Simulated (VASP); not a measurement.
Input of a VASP 6.6.1 run:

File INCAR:

```
  ALGO = Normal
  DIPOL = 0.5 0.5 0.500
  EDIFF = 1E-6
  ENCUT = 520
  GGA = PE
  IDIPOL = 3
  ISIF = 2
  ISMEAR = 0
  LASPH = T
  LCHARG = T
  LDIPOL = T
  LELF = T
  LREAL = F
  LVACPOTAV = T
  LVHAR = T
  LWAVE = F
  NELM = 60
  PREC = Accurate
  SIGMA = 0.05
```

KPOINTS

```
k-points
0
Gamma
  9 5 1
```

Contents of POSCAR:

```
As2Ru
1.0
    2.9685000000      0.0000000000      0.0000000000
    0.0000000000      5.4279000000      0.0000000000
    0.0000000000      0.0000000000     25.9248311200
As Ru
8 4
Direct
    0.5000000000      0.6700000000      0.2892979308
    0.5000000000      0.3300000000      0.3529331041
    0.0000000000      0.8300000000      0.4085542525
    0.0000000000      0.1700000000      0.4721894258
    0.5000000000      0.6700000000      0.5278105742
    0.5000000000      0.3300000000      0.5914457475
    0.0000000000      0.8300000000      0.6470668959
    0.0000000000      0.1700000000      0.7107020692
    0.0000000000      0.0000000000      0.3211155175
    0.5000000000      0.5000000000      0.4403718392
    0.0000000000      0.0000000000      0.5596281608
    0.5000000000      0.5000000000      0.6788844825
```

Potentials or basis: VASP PAW PBE potentials, release 64 (As, Ru_pv).

Launch:

```bash
$ cat potpaw_PBE.64/As/POTCAR potpaw_PBE.64/Ru_pv/POTCAR > POTCAR
$ mpirun -np 1 vasp_std > vasp.out
```

(1) Estimate the ionisation potential of the upper face.

(2) Predict the largest force.

## Answers

(1) 4.95 eV.

(2) 1.662 eV/Å.

Cost: the VASP run behind this took 12 min of wall time on one MPI rank of Intel Xeon Platinum 8259CL (Skylake/Cascade Lake). The host was shared with other jobs.
